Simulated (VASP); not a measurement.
# Li2MnSiO4 (C222_1) in VASP: electric field gradients with PBEsol+U

Aim: the electric field gradients of Li2MnSiO4 with PBEsol+U.

Everything below comes from runs of VASP 6.6.1. Logs are shortened: lines on timing, memory, paths and dates and some standing lists are left out, and cuts for length are marked.

## (1) The cell of the first run

It takes space group C222_1 (No. 20, orthorhombic). The conventional cell has a = 7.443 Å, b = 7.835 Å, c = 6.345 Å, α = 90.00°, β = 90.00°, γ = 90.00°. Within 2.7 Å of Mn (site symmetry 2) lie 4 O at 2.04 to 2.08 Å. Si (site symmetry 2) has 4 O at 1.65 Å within 2.2 Å. Within 2.2 Å of O (site symmetry 1) lie 1 Si at 1.65 Å and 2 Li at 2.04 to 2.08 Å and 1 Mn at 2.08 Å. Within 2.2 Å of O (site symmetry 1) lie 1 Si at 1.65 Å and 2 Li at 1.94 to 2.07 Å and 1 Mn at 2.04 Å. Within 2.7 Å of Li (site symmetry 2) lie 4 O at 2.04 to 2.07 Å and 1 Si at 2.62 Å. Within 2.6 Å of Li (site symmetry 2) lie 4 O at 1.94 to 2.08 Å.

## (2) Electric field gradients, PBEsol+U, collinear spin, ferromagnetic start

INCAR reads:

```
SYSTEM = Li2MnSiO4
PREC = Accurate ; ENCUT = 520
EDIFF = 1E-8 ; ISMEAR = -1
SIGMA = 0.02 ; LREAL = Auto
LASPH = .True. ; NELM = 150
ALGO = Normal ; ISIF = 2
LWAVE = .False. ; LCHARG = .False.
ISPIN = 2 ; MAGMOM = 5 5 0 0 0 0 0 0 0 0 0 0 0 0 0 0
LORBIT = 11 ; LMAXMIX = 4
LDAU = .True. ; LDAUTYPE = 2
LDAUL = 2 -1 -1 -1 ; LDAUU = 3.9 0 0 0
LDAUJ = 0 0 0 0 ; LDAUPRINT = 1
GGA = PS ; LEFG = .True.
NBANDS = 65 ; KPAR = 4
```

KPOINTS reads:

```
Automatic mesh
0
Gamma
  5 5 4
  0 0 0
```

POSCAR reads:

```
Li2MnSiO4
1.0
    3.7216320002     -3.9175630005      0.0000000000
    3.7216320002      3.9175630005      0.0000000000
    0.0000000000      0.0000000000      6.3445130006
Mn Si O Li
2 2 8 4
Direct
    0.8204529795      0.1795470205      0.2500000000
    0.1795470205      0.8204529795      0.7500000000
    0.6755401137      0.6755401137      0.5000000000
    0.3244598863      0.3244598863      0.0000000000
    0.8072598151      0.7955728841      0.2857057597
    0.2044271159      0.1927401849      0.2142942403
    0.7955728841      0.8072598151      0.7142942403
    0.1927401849      0.2044271159      0.7857057597
    0.6271751399      0.2941052185      0.9953614238
    0.7058947815      0.3728248601      0.5046385762
    0.3728248601      0.7058947815      0.4953614238
    0.2941052185      0.6271751399      0.0046385762
    0.6759108842      0.6759108842      0.0000000000
    0.3240891158      0.3240891158      0.5000000000
    0.8089082106      0.1910917894      0.7500000000
    0.1910917894      0.8089082106      0.2500000000
```

Potentials or basis: VASP PAW PBE potentials, release 64 (Mn_pv, Si, O, Li_sv).

Launch:

```console
cat potpaw_PBE.64/Mn_pv/POTCAR potpaw_PBE.64/Si/POTCAR potpaw_PBE.64/O/POTCAR potpaw_PBE.64/Li_sv/POTCAR > POTCAR
mpirun -np 4 vasp_std > vasp.out
```

OUTCAR:

```text
SYSTEM = Li2MnSiO4
   PREC = Accurate
   ENCUT = 520
   EDIFF = 1E-8
   ISMEAR = -1
   LREAL = Auto
   LASPH = .True.
   NELM = 150
   ISIF = 2
   ISPIN = 2
   LORBIT = 11
   GGA = PS

 ion  position               nearest neighbor table
   1  0.820  0.180  0.250-   9 2.04  10 2.04   5 2.08   6 2.08
   2  0.180  0.820  0.750-  11 2.04  12 2.04   7 2.08   8 2.08
   3  0.676  0.676  0.500-   5 1.65   7 1.65  10 1.65  11 1.65  14 2.62
   4  0.324  0.324  0.000-   6 1.65   8 1.65   9 1.65  12 1.65  13 2.62
   5  0.807  0.796  0.286-   3 1.65  13 2.04  16 2.08   1 2.08
   6  0.204  0.193  0.214-   4 1.65  14 2.04  16 2.08   1 2.08
   7  0.796  0.807  0.714-   3 1.65  13 2.04  15 2.08   2 2.08
   8  0.193  0.204  0.786-   4 1.65  14 2.04  15 2.08   2 2.08
   9  0.627  0.294  0.995-   4 1.65  15 1.94   1 2.04  13 2.07
  10  0.706  0.373  0.505-   3 1.65  15 1.94   1 2.04  14 2.07
  11  0.373  0.706  0.495-   3 1.65  16 1.94   2 2.04  14 2.07
  12  0.294  0.627  0.005-   4 1.65  16 1.94   2 2.04  13 2.07
  13  0.676  0.676  0.000-   5 2.04   7 2.04   9 2.07  12 2.07   4 2.62
  14  0.324  0.324  0.500-   6 2.04   8 2.04  10 2.07  11 2.07   3 2.62
  15  0.809  0.191  0.750-   9 1.94  10 1.94   7 2.08   8 2.08
  16  0.191  0.809  0.250-  11 1.94  12 1.94   5 2.08   6 2.08

  LATTYP: Found a base centered orthorhombic cell.
 ALAT       =     7.4432640004
 B/A-ratio  =     1.0526465272
 C/A-ratio  =     0.8523831749

  Lattice vectors:

 A1 = (   3.7216320002,  -3.9175630005,   0.0000000000)
 A2 = (   3.7216320002,   3.9175630005,   0.0000000000)
 A3 = (   0.0000000000,   0.0000000000,   6.3445130006)

Analysis of symmetry for initial positions (statically):
=====================================================================
 Subroutine PRICEL returns:
 Original cell was already a primitive cell.

 Routine SETGRP: Setting up the symmetry group for a
 base centered orthorhombic supercell.

 Subroutine GETGRP returns: Found  4 space group operations
 (whereof  2 operations were pure point group operations)
 out of a pool of  8 trial point group operations.

The static configuration has the point symmetry C_2 .
 The point group associated with its full space group is D_2 .

Analysis of symmetry for dynamics (positions and initial velocities):
=====================================================================
 Subroutine PRICEL returns:
 Original cell was already a primitive cell.

 Routine SETGRP: Setting up the symmetry group for a
 base centered orthorhombic supercell.
[... 3282 lines left out ...]
      3.72163     -2.51079      1.58613         0.000000     -0.022858      0.000000
      3.72163      2.51079      4.75838         0.000000      0.022858      0.000000
      5.02822      0.00000      3.17226        -0.010292      0.000000      0.000000
      2.41504      0.00000      0.00000         0.010292      0.000000      0.000000
      5.96515     -0.04578      1.81266         0.059961      0.005289     -0.065545
      1.47811     -0.04578      1.35959        -0.059961      0.005289      0.065545
[... 8 lines left out ...]
      3.72163     -2.42033      4.75838         0.000000      0.002309      0.000000
      3.72163      2.42033      1.58613         0.000000     -0.002309      0.000000
 -----------------------------------------------------------------------------------
    total drift:                                0.000000     -0.000001      0.000000

  FREE ENERGIE OF THE ION-ELECTRON SYSTEM (eV)
  ---------------------------------------------------
  free  energy   TOTEN  =      -114.2364937789 eV

  energy  without entropy=     -114.2364937789  energy(sigma->0) =     -114.23649378

 Electric field gradients (V/A^2)
---------------------------------------------------------------------
 ion       V_xx      V_yy      V_zz      V_xy      V_xz      V_yz
---------------------------------------------------------------------
   1      28.307   -29.733     1.426     0.000   -11.550    -0.000
   2      28.307   -29.733     1.426    -0.000    11.550    -0.000
   3      -4.655     6.219    -1.565    -0.000    -0.000    -1.162
   4      -4.655     6.219    -1.565     0.000     0.000     1.162
   5      -1.571   -16.423    17.993    13.779   -33.604     0.269
   6      -1.571   -16.423    17.993   -13.779   -33.604    -0.269
[... 8 lines left out ...]
  15       0.285    -0.374     0.089    -0.000     0.340    -0.000
  16       0.285    -0.374     0.089     0.000    -0.340     0.000
---------------------------------------------------------------------

 Electric field gradients after diagonalization (V/A^2)
 (convention: |V_zz| > |V_xx| > |V_yy|)
----------------------------------------------------------------------
 ion       V_xx      V_yy      V_zz     asymmetry (V_yy - V_xx)/ V_zz
----------------------------------------------------------------------
   1     -29.733    -2.855    32.588       0.825
   2     -29.733    -2.855    32.588       0.825
   3      -4.655    -1.734     6.389       0.457
   4      -4.655    -1.734     6.389       0.457
   5     -34.179   -10.132    44.310       0.543
   6     -34.179   -10.132    44.310       0.543
[... 8 lines left out ...]
  15      -0.374    -0.167     0.541       0.384
  16      -0.374    -0.167     0.541       0.384
----------------------------------------------------------------------

           NMR quadrupolar parameters

 Cq : quadrupolar parameter    Cq=e*Q*V_zz/h
 eta: asymmetry parameters     (V_yy - V_xx)/ V_zz
 Q  : nuclear electric quadrupole moment in mb (millibarn)
----------------------------------------------------------------------
 ion       Cq(MHz)       eta       Q (mb)
----------------------------------------------------------------------
   1       0.079       0.825       1.000
   2       0.079       0.825       1.000
   3       0.015       0.457       1.000
   4       0.015       0.457       1.000
   5       0.107       0.543       1.000
   6       0.107       0.543       1.000
[... 8 lines left out ...]
  15       0.001       0.384       1.000
  16       0.001       0.384       1.000
----------------------------------------------------------------------

 total charge

# of ion       s       p       d       tot
------------------------------------------
    1        0.229   6.218   4.947  11.394
    2        0.229   6.218   4.947  11.394
    3        0.667   0.988   0.000   1.655
    4        0.667   0.988   0.000   1.655
    5        1.545   3.544   0.000   5.089
    6        1.545   3.544   0.000   5.089
[... 8 lines left out ...]
   15        2.022   0.061   0.000   2.083
   16        2.022   0.061   0.000   2.083
--------------------------------------------------
tot         22.232  43.069   9.895  75.196

 magnetization (x)

# of ion       s       p       d       tot
------------------------------------------
    1        0.028   0.048   4.497   4.572
    2        0.028   0.048   4.497   4.572
    3        0.004   0.008   0.000   0.013
    4        0.004   0.008   0.000   0.013
    5        0.003   0.024   0.000   0.027
    6        0.003   0.024   0.000   0.027
[... 8 lines left out ...]
   15        0.000   0.000   0.000   0.000
   16        0.000   0.000   0.000   0.000
--------------------------------------------------
tot          0.083   0.308   8.994   9.384
```

OSZICAR:

```text
N       E                     dE             d eps       ncg     rms          rms(c)
DAV:   1     0.100260654415E+04    0.10026E+04   -0.47100E+04  7276   0.154E+03
DAV:   2    -0.124719162031E+02   -0.10151E+04   -0.95287E+03  7774   0.436E+02
DAV:   3    -0.119532555634E+03   -0.10706E+03   -0.10589E+03  8893   0.148E+02
[... 11 lines left out ...]
DAV:  15    -0.114236489413E+03   -0.16669E-04   -0.48694E-05  8000   0.302E-02    0.160E-02
DAV:  16    -0.114236492984E+03   -0.35705E-05   -0.43406E-06  8888   0.126E-02    0.527E-03
DAV:  17    -0.114236493525E+03   -0.54105E-06   -0.16659E-06  8544   0.589E-03    0.290E-03
DAV:  18    -0.114236493610E+03   -0.84839E-07   -0.13804E-07  8632   0.224E-03    0.141E-03
DAV:  19    -0.114236493785E+03   -0.17474E-06   -0.75115E-08  7568   0.147E-03    0.568E-04
DAV:  20    -0.114236493779E+03    0.56807E-08   -0.86940E-09  6271   0.650E-04
   1 F= -.11423649E+03 E0= -.11423649E+03  d E =-.742078E-11  mag=    10.0000
```

It took 4.5 min on 4 MPI ranks of AMD EPYC 7R13 (Zen 3), shared host; peak memory 0.56 GiB.

What came out:

- Free energy: -114.2365 eV
- Largest force: 0.089 eV/Å
- Band gap on the k mesh: 2.84 eV (least direct gap 2.89 eV)
- Net moment: 10.00 μB per cell
- Site moments: Mn +4.57; Si +0.01; O +0.03; Li +0.00 μB
- Largest electric field gradient by atom: Mn +32.6; Si +6.4; O +44.3, +48.8 (each value once); Li -1.0, +0.5 (each value once) V/Å²
- Valence electrons inside the program's atomic spheres: Mn 11.39; Si 1.66; O 5.09, 5.11 (each value once); Li 2.07, 2.08 (each value once)

Forces on the atoms (eV/Å):
```
Mn   0.000 -0.023  0.000
Mn   0.000  0.023  0.000
Si  -0.010  0.000  0.000
Si   0.010  0.000  0.000
O    0.060  0.005 -0.066
O   -0.060  0.005  0.066
O    0.060 -0.005  0.066
O   -0.060 -0.005 -0.066
O    0.054 -0.066  0.009
O   -0.054 -0.066 -0.009
O   -0.054  0.066  0.009
O    0.054  0.066 -0.009
Li   0.001  0.000  0.000
Li  -0.001  0.000  0.000
Li   0.000  0.002  0.000
Li   0.000 -0.002  0.000
```

Levels at points of the mesh, in eV from the valence-band top:
Spin up:
```
           k point  band 49  band 50  band 51  band 52  band 53  band 54  band 55  band 56
(0.00, 0.00, 0.00)    -0.50    -0.40    -0.06    -0.04     2.84     6.53     6.62     7.31
(0.00, 0.00, 0.50)    -0.48    -0.48    -0.27    -0.27     4.27     4.27     7.77     7.77
```
Spin down:
| k point | band 39 | band 40 | band 41 | band 42 | band 43 | band 44 | band 45 | band 46 |
| --- | --- | --- | --- | --- | --- | --- | --- | --- |
| (0.00, 0.00, 0.00) | -1.69 | -1.64 | -1.51 | -1.16 | 3.22 | 4.88 | 4.97 | 5.11 |
| (0.00, 0.00, 0.50) | -1.63 | -1.63 | -1.36 | -1.36 | 4.40 | 4.40 | 5.11 | 5.11 |

Electric field gradients, principal values (V/Å²):
| atom | least | middle | greatest (by size) |
| --- | --- | --- | --- |
| 1 Mn | -2.855 | -29.733 | 32.588 |
| 2 Mn | -2.855 | -29.733 | 32.588 |
| 3 Si | -1.734 | -4.655 | 6.389 |
| 4 Si | -1.734 | -4.655 | 6.389 |
| 5 O | -10.132 | -34.179 | 44.310 |
| 6 O | -10.132 | -34.179 | 44.310 |
| 7 O | -10.132 | -34.179 | 44.310 |
| 8 O | -10.132 | -34.179 | 44.310 |
| 9 O | -18.157 | -30.665 | 48.822 |
| 10 O | -18.157 | -30.665 | 48.822 |
| 11 O | -18.157 | -30.665 | 48.822 |
| 12 O | -18.157 | -30.665 | 48.822 |
| 13 Li | 0.461 | 0.538 | -0.998 |
| 14 Li | 0.461 | 0.538 | -0.998 |
| 15 Li | -0.167 | -0.374 | 0.541 |
| 16 Li | -0.167 | -0.374 | 0.541 |

Eigenvalues of the final occupation matrices:
```csv
site,spin,trace,eigenvalues
site 1 d,1,4.74,0.94 0.94 0.95 0.95 0.96
site 1 d,2,0.23,0.02 0.03 0.05 0.06 0.07
site 2 d,1,4.74,0.94 0.94 0.95 0.95 0.96
site 2 d,2,0.23,0.02 0.03 0.05 0.06 0.07
```

Caveat: without QUAD_EFG the Cq values of the log hold for a quadrupole moment of 1 mb, not for the nuclei; the PAW data sets were made with another functional, which shifts forces and pressure a little; the run started ferromagnetic, and an antiferromagnetic order may lie lower in energy. The state reached can hang on the start; a lower one may exist.
